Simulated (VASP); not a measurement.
# MgTl (Cmmm) in VASP: a series of runs

MgTl is run at these levels: PBEsol; tasks: single point.

All numbers are computed with VASP 6.6.1; they aren't measurements. Logs are shortened: lines on timing, memory, paths and dates and some standing lists are left out, and cuts for length are marked.

### Step 1. The cell of the first run

The structure is orthorhombic, space group Cmmm (No. 65). Conventional cell: a = 5.115 Å, b = 5.166 Å, c = 3.635 Å, α = 90.00°, β = 90.00°, γ = 90.00°. Mg (site symmetry mmm) has 8 Tl at 3.14 to 3.16 Å and 6 Mg at 3.63 to 3.64 Å within 4.1 Å. Within 4.1 Å of Tl (site symmetry mmm) lie 8 Mg at 3.14 to 3.16 Å and 6 Tl at 3.63 to 3.64 Å.

### Step 2. Single point, PBEsol (strain -0.0100 x Voigt [0, 0, 0, 0, 1, 0])

Input file INCAR:

```
ALGO     = Fast           # electronic algorithm
EDIFF    = 1E-7           # SCF threshold, eV
ENCUT    = 520            # plane-wave cutoff, eV
GGA      = PS             # functional
ISIF     = 2              # what is computed and relaxed
ISMEAR   = 0              # smearing method
LASPH    = True           # aspherical terms in the spheres
LCHARG   = False          # write CHGCAR
LREAL    = False          # projectors in reciprocal space
LWAVE    = False          # write WAVECAR
NBANDS   = 14             # bands
NELM     = 60             # most SCF steps
PREC     = Accurate       # precision mode
SIGMA    = 0.15           # smearing width, eV
```

Input file KPOINTS:

```
k-points
0
Gamma
  14 14 14
```

Input file POSCAR:

```
MgTl
1.0
    3.6350000000      0.0000000000     -0.0181750000
    0.0000000000      3.6350000000      0.0000000000
   -0.0181750000      0.0000000000      3.6350000000
Mg Tl
1 1
Direct
    0.0000000000      0.0000000000      0.0000000000
    0.5000000000      0.5000000000      0.5000000000
```

Potentials or basis: VASP PAW PBE potentials, release 64 (Mg, Tl_d).

Command:

```
$ cat potpaw_PBE.64/Mg/POTCAR potpaw_PBE.64/Tl_d/POTCAR > POTCAR
$ mpirun -np 1 vasp_std > vasp.out
```

OUTCAR:

```text
EDIFF = 1E-7
   ENCUT = 520
   GGA = PS
   ISIF = 2
   ISMEAR = 0
   LASPH = True
   LREAL = False
   NELM = 60
   PREC = Accurate

 ion  position               nearest neighbor table
   1  0.000  0.000  0.000-   2 3.14   2 3.14   2 3.14   2 3.14   2 3.16   2 3.16   2 3.16   2 3.16

   2  0.500  0.500  0.500-   1 3.14   1 3.14   1 3.14   1 3.14   1 3.16   1 3.16   1 3.16   1 3.16

  LATTYP: Found a base centered orthorhombic cell.
 ALAT       =     5.1149629677
 B/A-ratio  =     1.0100502513
 C/A-ratio  =     0.7106600816

  Lattice vectors:

 A1 = (  -0.0181750000,   0.0000000000,   3.6350000000)
 A2 = (   3.6350000000,   0.0000000000,  -0.0181750000)
 A3 = (   0.0000000000,   3.6350000000,   0.0000000000)

Analysis of symmetry for initial positions (statically):
=====================================================================
 Subroutine PRICEL returns:
 Original cell was already a primitive cell.

 Routine SETGRP: Setting up the symmetry group for a
 base centered orthorhombic supercell.

 Subroutine GETGRP returns: Found  8 space group operations
 (whereof  8 operations were pure point group operations)
 out of a pool of  8 trial point group operations.

The static configuration has the point symmetry D_2h.

Analysis of symmetry for dynamics (positions and initial velocities):
=====================================================================
 Subroutine PRICEL returns:
 Original cell was already a primitive cell.

 Routine SETGRP: Setting up the symmetry group for a
 base centered orthorhombic supercell.

 Subroutine GETGRP returns: Found  8 space group operations
 (whereof  8 operations were pure point group operations)
 out of a pool of  8 trial point group operations.

The dynamic configuration has the point symmetry D_2h.

 Subroutine INISYM returns: Found  8 space group operations
 (whereof  8 operations are pure point group operations),
 and found     1 'primitive' translations

----------------------------------------------------------------------------------------

                                     Primitive cell

  volume of cell :      48.0289

  direct lattice vectors                    reciprocal lattice vectors
     3.635000000  0.000000000 -0.018175000     0.275110041  0.000000000  0.001375550
     0.000000000  3.635000000  0.000000000     0.000000000  0.275103164  0.000000000
    -0.018175000  0.000000000  3.635000000     0.001375550  0.000000000  0.275110041

  length of vectors
     3.635045437  3.635000000  3.635045437     0.275113480  0.275103164  0.275113480

  position of ions in fractional coordinates (direct lattice)
     0.000000000  0.000000000  0.000000000
     0.500000000  0.500000000  0.500000000

  ion indices of the primitive-cell ions
   primitive index   ion index
                 1           1
                 2           2

----------------------------------------------------------------------------------------

 KPOINTS: k-points

Automatic generation of k-mesh.
 Grid dimensions read from file:
 generate k-points for:   14   14   14

 Generating k-lattice:

  Cartesian coordinates                     Fractional coordinates (reciprocal lattice)
     0.019650717  0.000000000  0.000098254     0.071428571  0.000000000  0.000000000
     0.000000000  0.019650226  0.000000000     0.000000000  0.071428571  0.000000000
     0.000098254  0.000000000  0.019650717     0.000000000  0.000000000  0.071428571

  Length of vectors
     0.019650963  0.019650226  0.019650963

  Shift w.r.t. Gamma in fractional coordinates (k-lattice)
     0.000000000  0.000000000  0.000000000

 Subroutine IBZKPT returns following result:
 ===========================================

 Found    456 irreducible k-points:

 Following reciprocal coordinates:
            Coordinates               Weight
  0.000000  0.000000  0.000000      1.000000
  0.071429  0.000000  0.000000      4.000000
  0.142857  0.000000 -0.000000      4.000000
  0.214286  0.000000  0.000000      4.000000
  0.285714  0.000000 -0.000000      4.000000
  0.357143  0.000000  0.000000      4.000000
[... 16 lines left out ...]
  0.428571  0.142857  0.000000      8.000000
  0.500000  0.142857 -0.000000      4.000000
 [... further k-points ...]
   k-points           NKPTS =    456   k-points in BZ     NKDIM =    456   number of bands    NBANDS=     14
   number of dos      NEDOS =    301   number of ions     NIONS =      2
   total plane-waves  NPLWV =  21952
   dimension x,y,z NGX =    28 NGY =   28 NGZ =   28
   dimension x,y,z NGXF=    56 NGYF=   56 NGZF=   56
   ions per type =               1   1
   NGX,Y,Z   is equivalent  to a cutoff of  12.81, 12.81, 12.81 a.u.
   NGXF,Y,Z  is equivalent  to a cutoff of  25.61, 25.61, 25.61 a.u.
 SYSTEM =  unknown system
   PREC   = accura    normal or accurate (medium, high low for compatibility)
   ISTART =      0    job   : 0-new  1-cont  2-samecut
   ICHARG =      2    charge: 1-file 2-atom 10-const
   ISPIN  =      1    spin polarized calculation?
   LNONCOLLINEAR =      F non collinear calculations
   LSORBIT =      F    spin-orbit coupling
   LASPH  =      T    aspherical Exc in radial PAW
   ENCUT  =  520.0 eV  38.22 Ry    6.18 a.u.   6.76  6.76  6.76*2*pi/ulx,y,z
   NELM   =     60;   NELMIN=  2; NELMDL= -5     # of ELM steps
   EDIFF  = 0.1E-06   stopping-criterion for ELM
   LREAL  =      F    real-space projection
   EDIFFG = 0.1E-05   stopping-criterion for IOM
   NSW    =      0    number of steps for IOM
   IBRION =     -1    ionic relax: 0-MD 1-quasi-New 2-CG
   NFREE  =      0    steps in history (QN), initial steepest desc. (CG)
   ISIF   =      2    stress and relaxation
   ISYM   =      2    0-nonsym 1-usesym 2-fastsym
   POTIM  = 0.5000    time-step for ionic-motion
   TEBEG  =    0.0;   TEEND  =   0.0 temperature during run
   PSTRESS=    0.0 pullay stress
   NELECT =      15.0000    total number of electrons
   NUPDOWN=      -1.0000    fix difference up-down
   EMIN   =  10.00;   EMAX   =-10.00  energy-range for DOS
   EFERMI =   0.00;   METHOD = LEGACY
   ISMEAR =     0;   SIGMA  =   0.15  broadening in eV -4-tet -1-fermi 0-gaus
   EFERMI_NEDOS =   21; number of points for ismear=-14 and -15
   IALGO  =     68    algorithm
   IMIX   =      4    mixing-type and parameters
     AMIX     =   0.40;   BMIX     =  1.00
     AMIX_MAG =   1.60;   BMIX_MAG =  1.00
  volume/ion in A,a.u.               =      24.01       162.06
  Fermi-wavevector in a.u.,A,eV,Ry     =   1.110720  2.098956 16.785482  1.233698
  Thomas-Fermi vector in A             =   2.247274
   LORBIT       =      0    0 simple, 1 ext, 2 COOP (PROOUT), +10 PAW based schemes
   GGA     = PS    functional components
   LHFCALC =     F    Hartree Fock is set to
   AEXX    =    0.0000 exact exchange contribution
   IVDW    =     0    specifies the selected vdW correction
   LEPSILON=     F    determine dielectric tensor
   LRPA    =     F    only Hartree local field effects (RPA)
 non-spin polarized calculation
 RMM-DIIS sequential band-by-band and
 Gauss-broadening in eV      SIGMA  =   0.15
  energy-cutoff  :      520.00
  volume of cell :       48.03
 maximum number of plane-waves:      1330
   NGX = 13   NGY = 13   NGZ = 13

 number of electron      14.9999994 magnetization

 Free energy of the ion-electron system (eV)
  ---------------------------------------------------
  ext. energy  EPLUGINS =         0.00000000
  ---------------------------------------------------
  free energy    TOTEN  =        -4.53028279 eV

  energy without entropy =       -4.52140460  energy(sigma->0) =       -4.52584370

 E-fermi :   5.4774     XC(G=0):  -9.8429

 val. band max:        5.4747892376   @ k =  -0.2857   0.5000   0.1429
 cond. band min:       5.4863840989   @ k =  -0.4286   0.2857   0.2143
 fundamental gap:      0.0115948613
 Fermi energy:         5.4774102140

 k-point     1 :       0.0000    0.0000    0.0000
  band No.  band energies     occupation
      1      -6.2809      2.00000
      2      -6.2808      2.00000
      3      -5.9310      2.00000
      4      -5.9277      2.00000
      5      -5.9242      2.00000
      6      -4.1380      2.00000
      7       7.8545      0.00000
      8       7.8872      0.00000
      9       7.9217      0.00000
     10       8.8904      0.00000
     11      10.7331      0.00000
     12      10.7337      0.00000
     13      18.9504      0.00000
     14      19.1553      0.00000

 k-point     2 :       0.0714    0.0000    0.0000
  band No.  band energies     occupation
      1      -6.2792      2.00000
      2      -6.2662      2.00000
      3      -5.9355      2.00000
      4      -5.9342      2.00000
      5      -5.9256      2.00000
      6      -4.0787      2.00000
      7       6.9460      0.00000
      8       7.9553      0.00000
      9       7.9571      0.00000
     10       9.3457      0.00000
     11      10.7601      0.00000
     12      11.3553      0.00000
     13      18.1185      0.00000
     14      18.3058      0.00000

 k-point     3 :       0.1429    0.0000   -0.0000
  band No.  band energies     occupation
      1      -6.2744      2.00000
      2      -6.2262      2.00000
      3      -5.9529      2.00000
      4      -5.9526      2.00000
      5      -5.9245      2.00000
      6      -3.8995      2.00000
      7       5.5699      0.38324
      8       8.1564      0.00000
      9       8.1572      0.00000
     10       9.6745      0.00000
     11      10.8391      0.00000
     12      12.8107      0.00000
     13      16.8832      0.00000
     14      16.9263      0.00000
[... 324 lines left out ...]
 k-point    23 :       0.4286    0.1429    0.0000
  band No.  band energies     occupation
      1      -6.2107      2.00000
      2      -6.0966      2.00000
      3      -6.0480      2.00000
      4      -5.9902      2.00000
      5      -5.9383      2.00000
      6      -1.9625      2.00000
      7       1.2285      2.00000
      8       7.5657      0.00000
      9       9.9649      0.00000
     10      10.1868      0.00000
     11      12.0954      0.00000
     12      12.9588      0.00000
     13      13.1970      0.00000
     14      15.2627      0.00000

 k-point    24 :       0.5000    0.1429   -0.0000
  band No.  band energies     occupation
      1      -6.2089      2.00000
      2      -6.1038      2.00000
      3      -6.0542      2.00000
      4      -5.9779      2.00000
      5      -5.9375      2.00000
      6      -1.7152      2.00000
      7       0.8567      2.00000
      8       7.8281      0.00000
      9       9.6354      0.00000
     10      10.4273      0.00000
     11      12.4280      0.00000
     12      12.6183      0.00000
     13      12.8518      0.00000
     14      15.4073      0.00000

 [... further k-points ...]

------------------------ aborting loop because EDIFF is reached ----------------------------------------

  FORCE on cell =-STRESS in cart. coord.  units (eV):
  Direction    XX          YY          ZZ          XY          YZ          ZX
  --------------------------------------------------------------------------------------
  -------------------------------------------------------------------------------------
  Total       -0.2266407     -0.2292768     -0.2266407      0.0000000      0.0000000      0.0207907
  in kB       -7.5604219     -7.6483601     -7.5604219      0.0000000      0.0000000      0.6935508
  external PRESSURE =      -7.5897346 kB  Pullay stress =       0.0000000 kB

 VOLUME and BASIS-vectors are now :
 -----------------------------------------------------------------------------
  energy-cutoff  :      520.00
  volume of cell :       48.03
      direct lattice vectors                 reciprocal lattice vectors
     3.635000000  0.000000000 -0.018175000     0.275110041  0.000000000  0.001375550
     0.000000000  3.635000000  0.000000000     0.000000000  0.275103164  0.000000000
    -0.018175000  0.000000000  3.635000000     0.001375550  0.000000000  0.275110041

 POSITION                                       TOTAL-FORCE (eV/Angst)
 -----------------------------------------------------------------------------------
      0.00000      0.00000      0.00000         0.000000      0.000000      0.000000
      1.80841      1.81750      1.80841        -0.000000      0.000000      0.000000
 -----------------------------------------------------------------------------------
    total drift:                                0.000000      0.000000      0.000000

  FREE ENERGIE OF THE ION-ELECTRON SYSTEM (eV)
  ---------------------------------------------------
  free  energy   TOTEN  =        -4.5302827897 eV

  energy  without entropy=       -4.5214046048  energy(sigma->0) =       -4.52584370
```

It took 2.3 min on 1 thread of Intel Xeon Platinum 8488C (Sapphire Rapids), shared host; peak memory 0.44 GiB.

Results:

```
Free energy            : -4.5303 eV
Pressure               : -0.8 GPa
Band gap on the k mesh : zero (an odd number of electrons rules out a gap without spin polarisation)
```

Stress tensor (GPa, compression positive):
```
-0.76  0.00  0.07
 0.00 -0.76  0.00
 0.07  0.00 -0.76
```

Caveat: the cell differs from its parent crystal (strain -0.0100 x Voigt [0, 0, 0, 0, 1, 0]); the PAW data sets were made with another functional, which shifts forces and pressure a little; spin-orbit coupling is left out, which moves the levels of the heavy elements.

### Step 3. Single point, PBEsol (strain +0.0050 x Voigt [0, 0, 0, 0, 1, 0])

Input file INCAR:

```
PREC = Accurate ; ENCUT = 520
EDIFF = 1E-6 ; ISMEAR = 0
SIGMA = 0.15 ; LREAL = F
LASPH = T ; NELM = 100
ALGO = Fast ; ISIF = 2
LWAVE = F ; LCHARG = T
GGA = PS ; LELF = T
LVHAR = T ; NBANDS = 14
```

Input file KPOINTS:

```
regular mesh
0
Gamma
  14 14 14
```

Input file POSCAR:

```
MgTl
1.0
    3.6350000000      0.0000000000      0.0090875000
    0.0000000000      3.6350000000      0.0000000000
    0.0090875000      0.0000000000      3.6350000000
Mg Tl
1 1
Direct
    0.0000000000      0.0000000000      0.0000000000
    0.5000000000      0.5000000000      0.5000000000
```

Potentials or basis: VASP PAW PBE potentials, release 64 (Mg, Tl_d).

Command:

```
$ cat potpaw_PBE.64/Mg/POTCAR potpaw_PBE.64/Tl_d/POTCAR > POTCAR
$ mpirun -np 1 vasp_std > vasp.out
```

Run time: 2 min. Hardware: 1 thread of Intel Xeon Platinum 8488C (Sapphire Rapids), shared host; peak memory 0.43 GiB.

Results (log left out):

| Quantity | Value |
| --- | --- |
| Free energy | -4.5304 eV |
| Pressure | -0.8 GPa |
| Band gap on the k mesh | zero (an odd number of electrons rules out a gap without spin polarisation) |

Levels at points of the mesh, in eV from the Fermi level:
| k point | band 5 | band 6 | band 7 | band 8 | band 9 | band 10 | band 11 | band 12 |
| --- | --- | --- | --- | --- | --- | --- | --- | --- |
| (0.00, 0.00, 0.00) | -11.40 | -9.62 | 2.39 | 2.41 | 2.43 | 3.41 | 5.26 | 5.26 |
| (0.50, 0.00, 0.00) | -11.39 | -7.40 | -4.90 | 4.64 | 4.64 | 5.93 | 6.03 | 7.08 |
| (0.00, 0.50, 0.00) | -11.39 | -7.40 | -4.90 | 4.62 | 4.66 | 5.93 | 6.03 | 7.08 |
| (0.50, 0.50, 0.00) | -11.21 | -5.50 | -2.60 | -2.60 | -0.26 | 7.20 | 8.15 | 8.70 |
| (0.50, 0.00, 0.50) | -11.21 | -5.50 | -2.62 | -2.58 | -0.26 | 7.20 | 8.16 | 8.67 |
| (0.50, 0.50, 0.50) | -11.20 | -3.68 | -0.32 | -0.30 | -0.28 | 2.04 | 2.06 | 2.08 |

Caveat: the cell differs from its parent crystal (strain +0.0050 x Voigt [0, 0, 0, 0, 1, 0]); the PAW data sets were made with another functional, which shifts forces and pressure a little; spin-orbit coupling is left out, which moves the levels of the heavy elements.
